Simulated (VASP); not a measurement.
# Cs2RbAsF6 (Fm-3m) in VASP: single point with PBEsol

Aim: the single point of Cs2RbAsF6 with PBEsol.

All numbers are computed with VASP 6.6.1; they aren't measurements. Logs are shortened: lines on timing, memory, paths and dates and some standing lists are left out, and cuts for length are marked.

## 1. The cell of the first run

It takes space group Fm-3m (No. 225, cubic). Conventional cell: a = 9.590 Å, b = 9.590 Å, c = 9.590 Å, α = 90.00°, β = 90.00°, γ = 90.00°. Cs (site symmetry -43m) has 12 F at 3.41 Å and 4 Rb at 4.15 Å and 4 As at 4.15 Å within 4.5 Å. Within 3.6 Å of Rb (site symmetry m-3m) lie 6 F at 2.71 Å. As (site symmetry m-3m) has 6 F at 2.08 Å within 2.8 Å. Within 2.8 Å of F (site symmetry 4mm) lie 1 As at 2.08 Å and 1 Rb at 2.71 Å.

## 2. Single point, PBEsol

The input, INCAR:

```
PREC = Accurate ; ENCUT = 520
EDIFF = 1E-6 ; ISMEAR = 0
SIGMA = 0.01 ; LREAL = F
LASPH = T ; NELM = 60
ALGO = Normal ; ISIF = 2
LWAVE = F ; LCHARG = T
GGA = PS ; LELF = T
LVHAR = T ; NBANDS = 48
```

The input, KPOINTS:

```
regular mesh
0
Gamma
  3 3 3
```

The input, POSCAR:

```
Cs2RbAsF6
1.0
    0.0000000000      4.7949760000      4.7949760000
    4.7949760000      0.0000000000      4.7949760000
    4.7949760000      4.7949760000      0.0000000000
Cs Rb As F
2 1 1 6
Direct
    0.7500000000      0.7500000000      0.7500000000
    0.2500000000      0.2500000000      0.2500000000
    0.5000000000      0.5000000000      0.5000000000
    0.0000000000      0.0000000000      0.0000000000
    0.7829340000      0.2170660000      0.2170660000
    0.2170660000      0.2170660000      0.7829340000
    0.2170660000      0.7829340000      0.7829340000
    0.2170660000      0.7829340000      0.2170660000
    0.7829340000      0.2170660000      0.7829340000
    0.7829340000      0.7829340000      0.2170660000
```

Potentials or basis: VASP PAW PBE potentials, release 64 (Cs_sv, Rb_sv, As, F).

Command:

```
cat potpaw_PBE.64/Cs_sv/POTCAR potpaw_PBE.64/Rb_sv/POTCAR potpaw_PBE.64/As/POTCAR potpaw_PBE.64/F/POTCAR > POTCAR
mpirun -np 1 vasp_std > vasp.out
```

OUTCAR:

```text
PREC = Accurate
   ENCUT = 520
   EDIFF = 1E-6
   ISMEAR = 0
   LREAL = F
   LASPH = T
   NELM = 60
   ISIF = 2
   GGA = PS

 ion  position               nearest neighbor table
   1  0.750  0.750  0.750-   3 4.15   3 4.15   3 4.15   3 4.15
   2  0.250  0.250  0.250-   3 4.15   3 4.15   3 4.15   3 4.15
   3  0.500  0.500  0.500-   5 2.71   6 2.71   7 2.71   8 2.71   9 2.71  10 2.71   2 4.15   2 4.15
                             1 4.15   2 4.15   2 4.15   1 4.15   1 4.15   1 4.15
   4  0.000  0.000  0.000-   5 2.08   6 2.08   7 2.08   8 2.08   9 2.08  10 2.08
   5  0.783  0.217  0.217-   4 2.08   3 2.71
   6  0.217  0.217  0.783-   4 2.08   3 2.71
   7  0.217  0.783  0.783-   4 2.08   3 2.71
   8  0.217  0.783  0.217-   4 2.08   3 2.71
   9  0.783  0.217  0.783-   4 2.08   3 2.71
  10  0.783  0.783  0.217-   4 2.08   3 2.71

  LATTYP: Found a face centered cubic cell.
 ALAT       =     9.5899520000

  Lattice vectors:

 A1 = (   0.0000000000,   4.7949760000,   4.7949760000)
 A2 = (   4.7949760000,   0.0000000000,   4.7949760000)
 A3 = (   4.7949760000,   4.7949760000,   0.0000000000)

Analysis of symmetry for initial positions (statically):
=====================================================================
 Subroutine PRICEL returns:
 Original cell was already a primitive cell.

 Routine SETGRP: Setting up the symmetry group for a
 face centered cubic supercell.

 Subroutine GETGRP returns: Found 48 space group operations
 (whereof 48 operations were pure point group operations)
 out of a pool of 48 trial point group operations.

The static configuration has the point symmetry O_h .

Analysis of symmetry for dynamics (positions and initial velocities):
=====================================================================
 Subroutine PRICEL returns:
 Original cell was already a primitive cell.

 Routine SETGRP: Setting up the symmetry group for a
 face centered cubic supercell.

 Subroutine GETGRP returns: Found 48 space group operations
 (whereof 48 operations were pure point group operations)
 out of a pool of 48 trial point group operations.

The dynamic configuration has the point symmetry O_h .

 Subroutine INISYM returns: Found 48 space group operations
 (whereof 48 operations are pure point group operations),
 and found     1 'primitive' translations

----------------------------------------------------------------------------------------

                                     Primitive cell

  volume of cell :     220.4902

  direct lattice vectors                    reciprocal lattice vectors
     0.000000000  4.794976000  4.794976000    -0.104275809  0.104275809  0.104275809
     4.794976000  0.000000000  4.794976000     0.104275809 -0.104275809  0.104275809
     4.794976000  4.794976000  0.000000000     0.104275809  0.104275809 -0.104275809

  length of vectors
     6.781120090  6.781120090  6.781120090     0.180610999  0.180610999  0.180610999

  position of ions in fractional coordinates (direct lattice)
     0.750000000  0.750000000  0.750000000
     0.250000000  0.250000000  0.250000000
     0.500000000  0.500000000  0.500000000
     0.000000000  0.000000000  0.000000000
     0.782934000  0.217066000  0.217066000
     0.217066000  0.217066000  0.782934000
     0.217066000  0.782934000  0.782934000
     0.217066000  0.782934000  0.217066000
     0.782934000  0.217066000  0.782934000
     0.782934000  0.782934000  0.217066000

  ion indices of the primitive-cell ions
   primitive index   ion index
                 1           1
                 2           2
                 3           3
                 4           4
                 5           5
                 6           6
                 7           7
                 8           8
                 9           9
                10          10

----------------------------------------------------------------------------------------

 KPOINTS: regular mesh

Automatic generation of k-mesh.
 Grid dimensions read from file:
 generate k-points for:    3    3    3

 Generating k-lattice:

  Cartesian coordinates                     Fractional coordinates (reciprocal lattice)
    -0.034758603  0.034758603  0.034758603     0.333333333  0.000000000  0.000000000
     0.034758603 -0.034758603  0.034758603     0.000000000  0.333333333  0.000000000
     0.034758603  0.034758603 -0.034758603     0.000000000  0.000000000  0.333333333

  Length of vectors
     0.060203666  0.060203666  0.060203666

  Shift w.r.t. Gamma in fractional coordinates (k-lattice)
     0.000000000  0.000000000  0.000000000

 Subroutine IBZKPT returns following result:
 ===========================================

 Found      4 irreducible k-points:

 Following reciprocal coordinates:
            Coordinates               Weight
  0.000000  0.000000  0.000000      1.000000
  0.333333  0.000000  0.000000      8.000000
  0.333333  0.333333  0.000000      6.000000
 -0.333333  0.333333  0.000000     12.000000
   k-points           NKPTS =      4   k-points in BZ     NKDIM =      4   number of bands    NBANDS=     48
   number of dos      NEDOS =    301   number of ions     NIONS =     10
   total plane-waves  NPLWV = 125000
   dimension x,y,z NGX =    50 NGY =   50 NGZ =   50
   dimension x,y,z NGXF=   100 NGYF=  100 NGZF=  100
   ions per type =               2   1   1   6
   NGX,Y,Z   is equivalent  to a cutoff of  12.26, 12.26, 12.26 a.u.
   NGXF,Y,Z  is equivalent  to a cutoff of  24.52, 24.52, 24.52 a.u.
 SYSTEM =  unknown system
   PREC   = accura    normal or accurate (medium, high low for compatibility)
   ISTART =      0    job   : 0-new  1-cont  2-samecut
   ICHARG =      2    charge: 1-file 2-atom 10-const
   ISPIN  =      1    spin polarized calculation?
   LNONCOLLINEAR =      F non collinear calculations
   LSORBIT =      F    spin-orbit coupling
   LASPH  =      T    aspherical Exc in radial PAW
   ENCUT  =  520.0 eV  38.22 Ry    6.18 a.u.  12.61 12.61 12.61*2*pi/ulx,y,z
   NELM   =     60;   NELMIN=  2; NELMDL= -5     # of ELM steps
   EDIFF  = 0.1E-05   stopping-criterion for ELM
   LREAL  =      F    real-space projection
   EDIFFG = 0.1E-04   stopping-criterion for IOM
   NSW    =      0    number of steps for IOM
   IBRION =     -1    ionic relax: 0-MD 1-quasi-New 2-CG
   NFREE  =      0    steps in history (QN), initial steepest desc. (CG)
   ISIF   =      2    stress and relaxation
   ISYM   =      2    0-nonsym 1-usesym 2-fastsym
   POTIM  = 0.5000    time-step for ionic-motion
   TEBEG  =    0.0;   TEEND  =   0.0 temperature during run
   PSTRESS=    0.0 pullay stress
   NELECT =      74.0000    total number of electrons
   NUPDOWN=      -1.0000    fix difference up-down
   EMIN   =  10.00;   EMAX   =-10.00  energy-range for DOS
   EFERMI =   0.00;   METHOD = LEGACY
   ISMEAR =     0;   SIGMA  =   0.01  broadening in eV -4-tet -1-fermi 0-gaus
   EFERMI_NEDOS =   21; number of points for ismear=-14 and -15
   IALGO  =     38    algorithm
   IMIX   =      4    mixing-type and parameters
     AMIX     =   0.40;   BMIX     =  1.00
     AMIX_MAG =   1.60;   BMIX_MAG =  1.00
  volume/ion in A,a.u.               =      22.05       148.79
  Fermi-wavevector in a.u.,A,eV,Ry     =   1.137686  2.149914 17.610412  1.294329
  Thomas-Fermi vector in A             =   2.274391
   LORBIT       =      0    0 simple, 1 ext, 2 COOP (PROOUT), +10 PAW based schemes
   GGA     = PS    functional components
   LHFCALC =     F    Hartree Fock is set to
   AEXX    =    0.0000 exact exchange contribution
   IVDW    =     0    specifies the selected vdW correction
   LEPSILON=     F    determine dielectric tensor
   LRPA    =     F    only Hartree local field effects (RPA)
 non-spin polarized calculation
 Gauss-broadening in eV      SIGMA  =   0.01
  energy-cutoff  :      520.00
  volume of cell :      220.49
 maximum number of plane-waves:      5978
 NGX is ok and might be reduce to    50
   NGX = 25   NGY = 25   NGZ = 25

 number of electron      73.9999999 magnetization

 Free energy of the ion-electron system (eV)
  ---------------------------------------------------
  ext. energy  EPLUGINS =         0.00000000
  ---------------------------------------------------
  free energy    TOTEN  =       -45.00398159 eV

  energy without entropy =      -45.00398159  energy(sigma->0) =      -45.00398159

 E-fermi :  -0.1846     XC(G=0):  -8.4997

 val. band max:       -0.2791943451   @ k =   0.3333   0.0000   0.0000
 cond. band min:       4.2750509065   @ k =   0.3333   0.0000   0.0000
 fundamental gap:      4.5542452516
 Fermi energy:        -0.1845619677

 k-point     1 :       0.0000    0.0000    0.0000
  band No.  band energies     occupation
      1     -24.8023      2.00000
      2     -22.0136      2.00000
      3     -21.6230      2.00000
      4     -21.6230      2.00000
      5     -21.6230      2.00000
      6     -21.4493      2.00000
[... 40 lines left out ...]
     47       7.3087      0.00000
     48       7.3087      0.00000

 k-point     2 :       0.3333    0.0000    0.0000
  band No.  band energies     occupation
      1     -24.8006      2.00000
      2     -22.0245      2.00000
      3     -21.6153      2.00000
      4     -21.6153      2.00000
      5     -21.6069      2.00000
      6     -21.4579      2.00000
[... 40 lines left out ...]
     47       7.1020      0.00000
     48       7.3052      0.00000

 k-point     3 :       0.3333    0.3333    0.0000
  band No.  band energies     occupation
      1     -24.8001      2.00000
      2     -22.0148      2.00000
      3     -21.6242      2.00000
      4     -21.6242      2.00000
      5     -21.6207      2.00000
      6     -21.4483      2.00000
[... 40 lines left out ...]
     47       7.0822      0.00000
     48       7.5363      0.00000

 k-point     4 :      -0.3333    0.3333    0.0000
  band No.  band energies     occupation
      1     -24.7995      2.00000
      2     -22.0179      2.00000
      3     -21.6320      2.00000
      4     -21.6159      2.00000
      5     -21.6112      2.00000
      6     -21.4572      2.00000
[... 40 lines left out ...]
     47       7.1575      0.00000
     48       7.2171      0.00000

------------------------ aborting loop because EDIFF is reached ----------------------------------------

  FORCE on cell =-STRESS in cart. coord.  units (eV):
  Direction    XX          YY          ZZ          XY          YZ          ZX
  --------------------------------------------------------------------------------------
  -------------------------------------------------------------------------------------
  Total       -2.8937357     -2.8937357     -2.8937357      0.0000000     -0.0000000      0.0000000
  in kB      -21.0271369    -21.0271369    -21.0271369      0.0000000     -0.0000000      0.0000000
  external PRESSURE =     -21.0271369 kB  Pullay stress =       0.0000000 kB

 VOLUME and BASIS-vectors are now :
 -----------------------------------------------------------------------------
  energy-cutoff  :      520.00
  volume of cell :      220.49
      direct lattice vectors                 reciprocal lattice vectors
     0.000000000  4.794976000  4.794976000    -0.104275809  0.104275809  0.104275809
     4.794976000  0.000000000  4.794976000     0.104275809 -0.104275809  0.104275809
     4.794976000  4.794976000  0.000000000     0.104275809  0.104275809 -0.104275809

 POSITION                                       TOTAL-FORCE (eV/Angst)
 -----------------------------------------------------------------------------------
      7.19246      7.19246      7.19246        -0.000000     -0.000000     -0.000000
      2.39749      2.39749      2.39749        -0.000000      0.000000     -0.000000
      4.79498      4.79498      4.79498        -0.000000     -0.000000     -0.000000
      0.00000      0.00000      0.00000        -0.000000      0.000000     -0.000000
      2.08165      4.79498      4.79498        -0.154457      0.000000     -0.000000
      4.79498      4.79498      2.08165        -0.000000      0.000000     -0.154457
      7.50830      4.79498      4.79498         0.154457      0.000000     -0.000000
      4.79498      2.08165      4.79498        -0.000000     -0.154457     -0.000000
      4.79498      7.50830      4.79498        -0.000000      0.154457     -0.000000
      4.79498      4.79498      7.50830        -0.000000      0.000000      0.154457
 -----------------------------------------------------------------------------------
    total drift:                               -0.000000      0.000000     -0.000000

  FREE ENERGIE OF THE ION-ELECTRON SYSTEM (eV)
  ---------------------------------------------------
  free  energy   TOTEN  =       -45.0039815933 eV

  energy  without entropy=      -45.0039815933  energy(sigma->0) =      -45.00398159
```

Run time: 61 s. Hardware: 1 thread of Intel Xeon Platinum 8259CL at 2.50GHz (Skylake/Cascade Lake), shared host; peak memory 0.36 GiB.

Results:

| Quantity | Value |
| --- | --- |
| Free energy | -45.0040 eV |
| Pressure | -2.1 GPa |
| Largest force | 0.154 eV/Å |
| Band gap on the k mesh | 4.55 eV |

Forces in eV/Å, atoms in the order of the input:
```
Cs   0.000  0.000  0.000
Cs   0.000  0.000  0.000
Rb   0.000  0.000  0.000
As   0.000  0.000  0.000
F   -0.154  0.000  0.000
F    0.000  0.000 -0.154
F    0.154  0.000  0.000
F    0.000 -0.154  0.000
F    0.000  0.154  0.000
F    0.000  0.000  0.154
```

Levels at points of the mesh, in eV from the valence-band top:
```tsv
k point	band 33	band 34	band 35	band 36	band 37	band 38	band 39	band 40	band 41	band 42
(0.00, 0.00, 0.00)	-2.48	-2.21	-2.21	-2.21	-0.32	4.77	4.87	4.87	4.87	5.72
```

Caveat: the PAW data sets were made with another functional, which shifts forces and pressure a little; spin-orbit coupling is left out, which moves the levels of the heavy elements; an odd mesh through Γ misses points on the zone boundary, where band edges can lie.
